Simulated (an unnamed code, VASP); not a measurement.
**BN: VASP beside the unnamed code**

One calculation is typed for both programs; each brings its own data sets. How far apart do they land? The cell is taken from a series of runs on this material, whose earlier steps may have relaxed, scaled, displaced or heated it; both programs get it as it stands.

Main program and level: unnamed code; plane waves, with VASP 6.6.1 beside it; PBEsol.

## 1. The structure

The structure is hexagonal, space group P6_3/mmc (No. 194). The conventional cell has a = 2.501 Å, b = 2.501 Å, c = 6.418 Å, α = 90.00°, β = 90.00°, γ = 120.00°. Nearest to N lie 3 B at 1.44 Å. Nearest to B lie 3 N at 1.44 Å. Farther neighbours and most contacts between anions are not listed.

Structure file:

```xyz
4
Lattice="2.5005 0.0000 0.0000 -1.2503 2.1655 0.0000 0.0000 0.0000 6.4180" Properties=species:S:1:pos:R:3 pbc="T T T"
N     1.2503    0.7218    1.6045
N     0.0000    1.4437    4.8135
B     1.2503    0.7218    4.8135
B     0.0000    1.4437    1.6045
```

## 2. VASP: dielectric response, PBEsol

The response to a field tests empty states and converges slowly with the mesh.

Lines of VASP's logs that name or quote its potential files are left out.

INCAR reads:

```
SYSTEM = BN
PREC = Accurate
ENCUT = 520
EDIFF = 1E-08
NELM = 120
ISMEAR = 0
SIGMA = 0.01
LREAL = .FALSE.
ALGO = Normal
GGA = PS
NBANDS = 14
LORBIT = 11
LWAVE = .FALSE.
LCHARG = .FALSE.
ISIF = 2
LEPSILON = .TRUE.
LASPH = .TRUE.
GGA_COMPAT = .FALSE.
EFERMI = MIDGAP
```

POSCAR reads:

```
BN
1.0
    2.5005092568      0.0000000000      0.0000000000
   -1.2502546284      2.1655045388      0.0000000000
    0.0000000000      0.0000000000      6.4179624104
N B
2 2
Direct
    0.6666666667      0.3333333333      0.2500000000
    0.3333333333      0.6666666667      0.7500000000
    0.6666666667      0.3333333333      0.7500000000
    0.3333333333      0.6666666667      0.2500000000
```

KPOINTS reads:

```
Automatic mesh
0
Gamma
10 10 4
0 0 0
```

Potentials, in the order of the species: N and B (PBE family, release 64).

Run with:

```
$ mpirun -np 1 vasp_std
```

Numbers of over 12 decimals in the logs are rounded to 6 here.

Output:

```text
[banner, memory and clock lines left out]
running    1 mpi-ranks, on    1 nodes
 distrk:  each k-point on    1 cores,    1 groups
 distr:  one band on    1 cores,    1 groups

 POSCAR found type information on POSCAR N B
 POSCAR found :  2 types and       4 ions
|                                                                             |
|               ----> ADVICE to this user running VASP <----                  |
|                                                                             |
|     You enforced a specific xc type in the INCAR file but a different       |
|     [... a line on the potential file left out ...]
|     I HOPE YOU KNOW WHAT YOU ARE DOING!                                     |
|                                                                             |

 LDA part: xc-table for (Slater+PW92), standard interpolation
 POSCAR, INCAR and KPOINTS ok, starting setup
 FFT: planning ... GRIDC
 FFT: planning ... GRID_SOFT
 FFT: planning ... GRID
 WAVECAR not read
 entering main loop
       N       E                     dE             d eps       ncg     rms          rms(c)
DAV:   1     0.565812273807E+02    0.56581E+02   -0.81531E+03  1176   0.106E+03
DAV:   2    -0.361596996544E+02   -0.92741E+02   -0.84077E+02  1648   0.247E+02
DAV:   3    -0.399368653993E+02   -0.37772E+01   -0.37584E+01  1494   0.506E+01
DAV:   4    -0.399656279976E+02   -0.28763E-01   -0.28754E-01  1376   0.485E+00
DAV:   5    -0.399659374099E+02   -0.30941E-03   -0.30937E-03  1518   0.485E-01    0.111E+01
DAV:   6    -0.369276341924E+02    0.30383E+01   -0.58354E+00  1428   0.191E+01    0.507E+00
DAV:   7    -0.366377749805E+02    0.28986E+00   -0.49365E-01  1476   0.570E+00    0.308E+00
DAV:   8    -0.365568152986E+02    0.80960E-01   -0.22898E-01  1374   0.340E+00    0.415E-01
DAV:   9    -0.365531959074E+02    0.36194E-02   -0.13267E-02  1374   0.944E-01    0.174E-01
DAV:  10    -0.365536625197E+02   -0.46661E-03   -0.87449E-04  1332   0.240E-01    0.280E-02
DAV:  11    -0.365537191316E+02   -0.56612E-04   -0.64024E-05  1458   0.692E-02    0.198E-02
DAV:  12    -0.365537227090E+02   -0.35773E-05   -0.16172E-05  1290   0.313E-02    0.218E-03
DAV:  13    -0.365537227638E+02   -0.54848E-07   -0.54190E-07  1566   0.595E-03    0.700E-04
DAV:  14    -0.365537228120E+02   -0.48204E-07   -0.64741E-08  1224   0.189E-03    0.161E-04
DAV:  15    -0.365537228106E+02    0.14531E-08   -0.11679E-09  1122   0.288E-04
   1 F= -.36553723E+02 E0= -.36553723E+02  d E =0.000000E+00
 Linear response reoptimize wavefunctions to high precision
DAV:   1    -0.365537228098E+02    0.74124E-09   -0.13456E-10   792   0.116E-04
DAV:   2    -0.365537228098E+02    0.11369E-10   -0.16409E-11   720   0.348E-05
 Linear response G [H, r] |phi>, progress :
  Direction:   1
       N       E                     dE             d eps       ncg     rms
RMM:   1    -0.574452400405E+02   -0.57445E+02    0.50710E+01  2505   0.696E+01
RMM:   2    -0.572488723315E+02    0.19637E+00   -0.27788E+00  1929   0.148E+01
RMM:   3    -0.572818539598E+02   -0.32982E-01   -0.23950E-02  2124   0.123E+00
RMM:   4    -0.572830880943E+02   -0.12341E-02   -0.44758E-04  2222   0.173E-01
RMM:   5    -0.572831123645E+02   -0.24270E-04   -0.15954E-05  2198   0.259E-02
RMM:   6    -0.572831136850E+02   -0.13205E-05   -0.69962E-06  2203   0.516E-03
RMM:   7    -0.572831137138E+02   -0.28799E-07   -0.65895E-06  2081   0.196E-03
RMM:   8    -0.572831137120E+02    0.17551E-08   -0.65597E-06  1627   0.139E-03
RMM:   9    -0.572831137848E+02   -0.72764E-07   -0.70789E-06  1508   0.132E-03
RMM:  10    -0.572831138023E+02   -0.17488E-07   -0.55670E-06  1334   0.130E-03
RMM:  11    -0.572831137999E+02    0.23930E-08    0.68992E-06  1292   0.130E-03
 Linear response G [H, r] |phi>, progress :
  Direction:   2
       N       E                     dE             d eps       ncg     rms
RMM:   1    -0.613157154169E+02   -0.61316E+02   -0.17484E+01  2400   0.663E+01
RMM:   2    -0.613022407959E+02    0.13475E-01   -0.17878E+00  1968   0.120E+01
RMM:   3    -0.613243068663E+02   -0.22066E-01   -0.17653E-02  2093   0.989E-01
RMM:   4    -0.613248821062E+02   -0.57524E-03   -0.29751E-04  2162   0.137E-01
RMM:   5    -0.613248927416E+02   -0.10635E-04   -0.13260E-05  2187   0.194E-02
RMM:   6    -0.613248931282E+02   -0.38667E-06   -0.54432E-06  2172   0.379E-03
RMM:   7    -0.613248931332E+02   -0.49731E-08   -0.52726E-06  2020   0.155E-03
RMM:   8    -0.613248931339E+02   -0.69564E-09   -0.56557E-06  1563   0.120E-03
RMM:   9    -0.613248931672E+02   -0.33331E-07   -0.92112E-06  1377   0.117E-03
RMM:  10    -0.613248931845E+02   -0.17306E-07   -0.25980E-05  1276   0.116E-03
RMM:  11    -0.613248932086E+02   -0.24056E-07   -0.92459E-06  1238   0.117E-03
 Linear response G [H, r] |phi>, progress :
  Direction:   3
       N       E                     dE             d eps       ncg     rms
RMM:   1    -0.562769528658E+02   -0.56277E+02    0.10996E+02  2193   0.790E+01
RMM:   2    -0.588592309037E+02   -0.25823E+01   -0.19363E+00  1902   0.109E+01
RMM:   3    -0.588840740126E+02   -0.24843E-01   -0.23582E-02  2000   0.981E-01
RMM:   4    -0.588846111045E+02   -0.53709E-03   -0.73636E-04  2071   0.171E-01
RMM:   5    -0.588846214517E+02   -0.10347E-04   -0.23285E-05  2010   0.231E-02
RMM:   6    -0.588846218265E+02   -0.37486E-06   -0.77275E-06  1969   0.508E-03
RMM:   7    -0.588846218406E+02   -0.14041E-07   -0.69718E-06  1717   0.159E-03
RMM:   8    -0.588846218866E+02   -0.46044E-07   -0.73895E-06  1574   0.998E-04
RMM:   9    -0.588846218954E+02   -0.87635E-08   -0.73495E-06  1343   0.887E-04
RMM:  10    -0.588846218987E+02   -0.33028E-08   -0.73227E-06  1231   0.872E-04
RMM:  11    -0.588846219580E+02   -0.59292E-07   -0.58495E-06  1124   0.872E-04
RMM:  12    -0.588846219665E+02   -0.85436E-08   -0.31426E-05  1028   0.874E-04
 Linear response to external field (no local field effect), progress :
  Direction:   1
       N       E                     dE             d eps       ncg     rms          rms(c)
RMM:   1    -0.413481554332E+00   -0.41348E+00   -0.18657E+00  2306   0.311E+00
RMM:   2    -0.424649608804E+00   -0.11168E-01   -0.33757E-03  1997   0.336E-01
RMM:   3    -0.424679298200E+00   -0.29689E-04   -0.39501E-05  2065   0.292E-02
RMM:   4    -0.424679743065E+00   -0.44486E-06   -0.50749E-07  2125   0.355E-03
RMM:   5    -0.424679748694E+00   -0.56288E-08   -0.15709E-08  1918   0.471E-04
 change of polarisation eV/A/(eV/A) component  1 :     0.849     0.218    -0.029
 dielectric tensor                  component  1 :     5.423     1.135    -0.149
 Linear response to external field (no local field effect), progress :
  Direction:   2
       N       E                     dE             d eps       ncg     rms          rms(c)
RMM:   1    -0.344517891361E+00   -0.34452E+00   -0.13914E+00  2237   0.299E+00
RMM:   2    -0.353511806849E+00   -0.89939E-02   -0.26551E-03  2004   0.321E-01
RMM:   3    -0.353540384894E+00   -0.28578E-04   -0.33945E-05  2044   0.279E-02
RMM:   4    -0.353540826326E+00   -0.44143E-06   -0.53074E-07  2112   0.394E-03
RMM:   5    -0.353540831974E+00   -0.56485E-08   -0.19239E-08  1907   0.483E-04
 change of polarisation eV/A/(eV/A) component  2 :     0.218     0.707    -0.038
 dielectric tensor                  component  2 :     1.135     4.682    -0.197
 Linear response to external field (no local field effect), progress :
  Direction:   3
       N       E                     dE             d eps       ncg     rms          rms(c)
RMM:   1    -0.212549192939E+00   -0.21255E+00   -0.56932E-01  2285   0.243E+00
RMM:   2    -0.215584973192E+00   -0.30358E-02   -0.28347E-03  1918   0.381E-01
RMM:   3    -0.215610507144E+00   -0.25534E-04   -0.28077E-05  1959   0.270E-02
RMM:   4    -0.215610858629E+00   -0.35148E-06   -0.38382E-07  1955   0.357E-03
RMM:   5    -0.215610862697E+00   -0.40684E-08   -0.12116E-08  1765   0.375E-04
 change of polarisation eV/A/(eV/A) component  3 :    -0.029    -0.038     0.431
 dielectric tensor                  component  3 :    -0.149    -0.197     3.245
 Linear response to external field, progress :
  Direction:   1
       N       E                     dE             d eps       ncg     rms          rms(c)
RMM:   1    -0.379542555858E+00   -0.37954E+00   -0.16340E+00  4931   0.297E+00
RMM:   2    -0.389081855843E+00   -0.95393E-02   -0.29590E-03  4353   0.317E-01    0.847E-01
RMM:   3    -0.383542585137E+00    0.55393E-02   -0.57926E-03  4421   0.520E-01    0.496E-01
RMM:   4    -0.396076234227E+00   -0.12534E-01   -0.77276E-03  4418   0.604E-01    0.809E-02
RMM:   5    -0.398747223594E+00   -0.26710E-02   -0.15618E-04  4572   0.988E-02    0.736E-03
RMM:   6    -0.398857689579E+00   -0.11047E-03   -0.16356E-06  4746   0.959E-03    0.369E-03
RMM:   7    -0.398995058663E+00   -0.13737E-03   -0.42930E-07  4580   0.566E-03    0.403E-04
RMM:   8    -0.399003354382E+00   -0.82957E-05    0.10948E-07  4793   0.642E-04    0.157E-04
RMM:   9    -0.399003926617E+00   -0.57223E-06    0.11801E-07  4364   0.381E-04    0.140E-05
RMM:  10    -0.399003583441E+00    0.34318E-06    0.12947E-07  2933   0.771E-05    0.555E-06
 change of polarisation eV/A/(eV/A) component  1 :     0.754     0.066     0.005
 dielectric tensor                  component  1 :     4.929     0.342     0.026
 Linear response to external field, progress :
  Direction:   2
       N       E                     dE             d eps       ncg     rms          rms(c)
RMM:   1    -0.379293951570E+00   -0.37929E+00   -0.16315E+00  5080   0.299E+00
RMM:   2    -0.389081030516E+00   -0.97871E-02   -0.30003E-03  4394   0.320E-01    0.847E-01
RMM:   3    -0.383541211577E+00    0.55398E-02   -0.57677E-03  4451   0.520E-01    0.496E-01
RMM:   4    -0.396067857988E+00   -0.12527E-01   -0.77736E-03  4470   0.604E-01    0.810E-02
RMM:   5    -0.398752031791E+00   -0.26842E-02   -0.15421E-04  4599   0.974E-02    0.740E-03
RMM:   6    -0.398851836497E+00   -0.99805E-04   -0.85769E-07  4750   0.931E-03    0.379E-03
RMM:   7    -0.398994092998E+00   -0.14226E-03   -0.57796E-07  4627   0.582E-03    0.394E-04
RMM:   8    -0.399001989913E+00   -0.78969E-05   -0.16600E-07  4818   0.575E-04    0.151E-04
RMM:   9    -0.399003733203E+00   -0.17433E-05   -0.67877E-08  4154   0.321E-04    0.192E-05
RMM:  10    -0.399003689238E+00    0.43966E-07   -0.35997E-08  3276   0.944E-05    0.599E-06
 change of polarisation eV/A/(eV/A) component  2 :     0.066     0.754    -0.031
 dielectric tensor                  component  2 :     0.342     4.929    -0.162
 Linear response to external field, progress :
  Direction:   3
       N       E                     dE             d eps       ncg     rms          rms(c)
RMM:   1    -0.212549192939E+00   -0.21255E+00   -0.56932E-01  2285   0.243E+00
RMM:   2    -0.215584943045E+00   -0.30358E-02   -0.28344E-03  1918   0.381E-01    0.667E-01
RMM:   3    -0.193261179351E+00    0.22324E-01   -0.18333E-02  1789   0.828E-01    0.347E-01
RMM:   4    -0.196863315387E+00   -0.36021E-02   -0.17247E-02  1857   0.795E-01    0.104E-01
RMM:   5    -0.201452061272E+00   -0.45887E-02   -0.37585E-04  1952   0.149E-01    0.107E-02
RMM:   6    -0.201711617487E+00   -0.25956E-03   -0.10059E-05  2012   0.166E-02    0.508E-03
RMM:   7    -0.201912250163E+00   -0.20063E-03   -0.12831E-06  1979   0.893E-03    0.817E-04
RMM:   8    -0.201926704502E+00   -0.14454E-04   -0.59651E-08  2005   0.152E-03    0.258E-04
RMM:   9    -0.201924944861E+00    0.17596E-05   -0.95196E-09  1994   0.580E-04    0.255E-05
RMM:  10    -0.201924541942E+00    0.40292E-06   -0.22102E-09  1495   0.851E-05    0.843E-06
 change of polarisation eV/A/(eV/A) component  3 :    -0.029    -0.038     0.369
 dielectric tensor                  component  3 :    -0.149    -0.196     2.920
 Born effective charges drift removed
```

OUTCAR, selected parts (step 2):

```text
ion  position               nearest neighbor table
   1  0.667  0.333  0.250-   4 1.44   4 1.44   4 1.44
   2  0.333  0.667  0.750-   3 1.44   3 1.44   3 1.44
   3  0.667  0.333  0.750-   2 1.44   2 1.44   2 1.44
   4  0.333  0.667  0.250-   1 1.44   1 1.44   1 1.44

  LATTYP: Found a hexagonal cell.
 ALAT       =     2.5005092568
 C/A-ratio  =     2.5666621281

 Subroutine GETGRP returns: Found 24 space group operations
 (whereof 12 operations were pure point group operations)

The static configuration has the point symmetry D_3d.
 The point group associated with its full space group is D_6h.

 Found     42 irreducible k-points:

   k-points           NKPTS =     42   k-points in BZ     NKDIM =     42   number of bands    NBANDS=     14

   dimension x,y,z NGX =    20 NGY =   20 NGZ =   48
   dimension x,y,z NGXF=    40 NGYF=   40 NGZF=   96

   ENCUT  =  520.0 eV  38.22 Ry    6.18 a.u.   4.65  4.65 11.93*2*pi/ulx,y,z

   NELECT =      16.0000    total number of electrons

 k-points in reciprocal lattice and weights: Automatic mesh
   0.00000000  0.00000000  0.00000000       0.003
   0.10000000  0.00000000  0.00000000       0.015
   0.20000000  0.00000000  0.00000000       0.015
   0.30000000  0.00000000  0.00000000       0.015
   0.40000000  0.00000000  0.00000000       0.015
   0.50000000  0.00000000  0.00000000       0.007
   0.10000000  0.10000000  0.00000000       0.015
   0.20000000  0.10000000  0.00000000       0.030
   0.30000000  0.10000000  0.00000000       0.030
[...]
0.40000000  0.20000000  0.50000000       0.015
   0.30000000  0.30000000  0.50000000       0.015

 average (electrostatic) potential at core
       1 -64.6084       2 -64.6084       3 -28.7245       4 -28.7245

  Total        0.5311669      0.5311669      0.3810510      0.0000000      0.0000000      0.0000000
  in kB       24.4882014     24.4882014     17.5674584      0.0000000      0.0000000      0.0000000
  external PRESSURE =      22.1812870 kB  Pullay stress =       0.0000000 kB

  energy-cutoff  :      520.00
  volume of cell :       34.75
      direct lattice vectors                 reciprocal lattice vectors
     2.500509257  0.000000000  0.000000000     0.399918536  0.230893074  0.000000000
    -1.250254628  2.165504539  0.000000000     0.000000000  0.461786148  0.000000000
     0.000000000  0.000000000  6.417962410     0.000000000  0.000000000  0.155812692

 POSITION                                       TOTAL-FORCE (eV/Angst)
 -----------------------------------------------------------------------------------
      1.25025      0.72183      1.60449         0.000000     -0.000000      0.000000
     -0.00000      1.44367      4.81347         0.000000      0.000000      0.000000
      1.25025      0.72183      4.81347         0.000000      0.000000      0.000000
     -0.00000      1.44367      1.60449        -0.000000      0.000000      0.000000
 -----------------------------------------------------------------------------------
    total drift:                                0.000000     -0.000000      0.000000

 MACROSCOPIC STATIC DIELECTRIC TENSOR (including local field effects in DFT)
 ------------------------------------------------------
           4.928521     0.000000     0.000000
           0.000000     4.928521    -0.000000
           0.000000     0.000000     2.920062
 ------------------------------------------------------

 PIEZOELECTRIC TENSOR (including local field effects)  for field in x, y, z        (C/m^2)
          XX          YY          ZZ          XY          YZ          ZX
  --------------------------------------------------------------------------------
  x     0.00000     0.00000     0.00000     0.00000     0.00000     0.00000
  y     0.00000     0.00000     0.00000     0.00000     0.00000     0.00000
  z     0.00000     0.00000     0.00000     0.00000     0.00000     0.00000

 BORN EFFECTIVE CHARGES (including local field effects) (in |e|, cummulative output)
 ---------------------------------------------------------------------------------
 ion    1
    1    -2.71085     0.00000     0.00000
    2     0.00000    -2.71085     0.00000
    3    -0.00000    -0.00000    -0.82762
 ion    2
    1    -2.71085     0.00000     0.00000
    2     0.00000    -2.71085     0.00000
    3    -0.00000    -0.00000    -0.82762
 ion    3
    1     2.71085     0.00000     0.00000
    2     0.00000     2.71085     0.00000
    3     0.00000    -0.00000     0.82762
 ion    4
    1     2.71085     0.00000     0.00000
    2     0.00000     2.71085     0.00000
    3     0.00000    -0.00000     0.82762
```

[end of part 1 of 2]

[Lines on the potential files, build, host, timing and source positions are cut from VASP's logs without a mark.]

[Logs are printed without paths, hosts, clocks, repeated set-up lines and the standing remarks that a program may print on its own settings, such as how far it seeks lower states.]

[Hosts, paths, dates, database ids (printed as entryN), source tags and the programs' standing remarks are cut or masked in the printed files.]

[VASP runs that did not converge can be left out without a line of their own.]
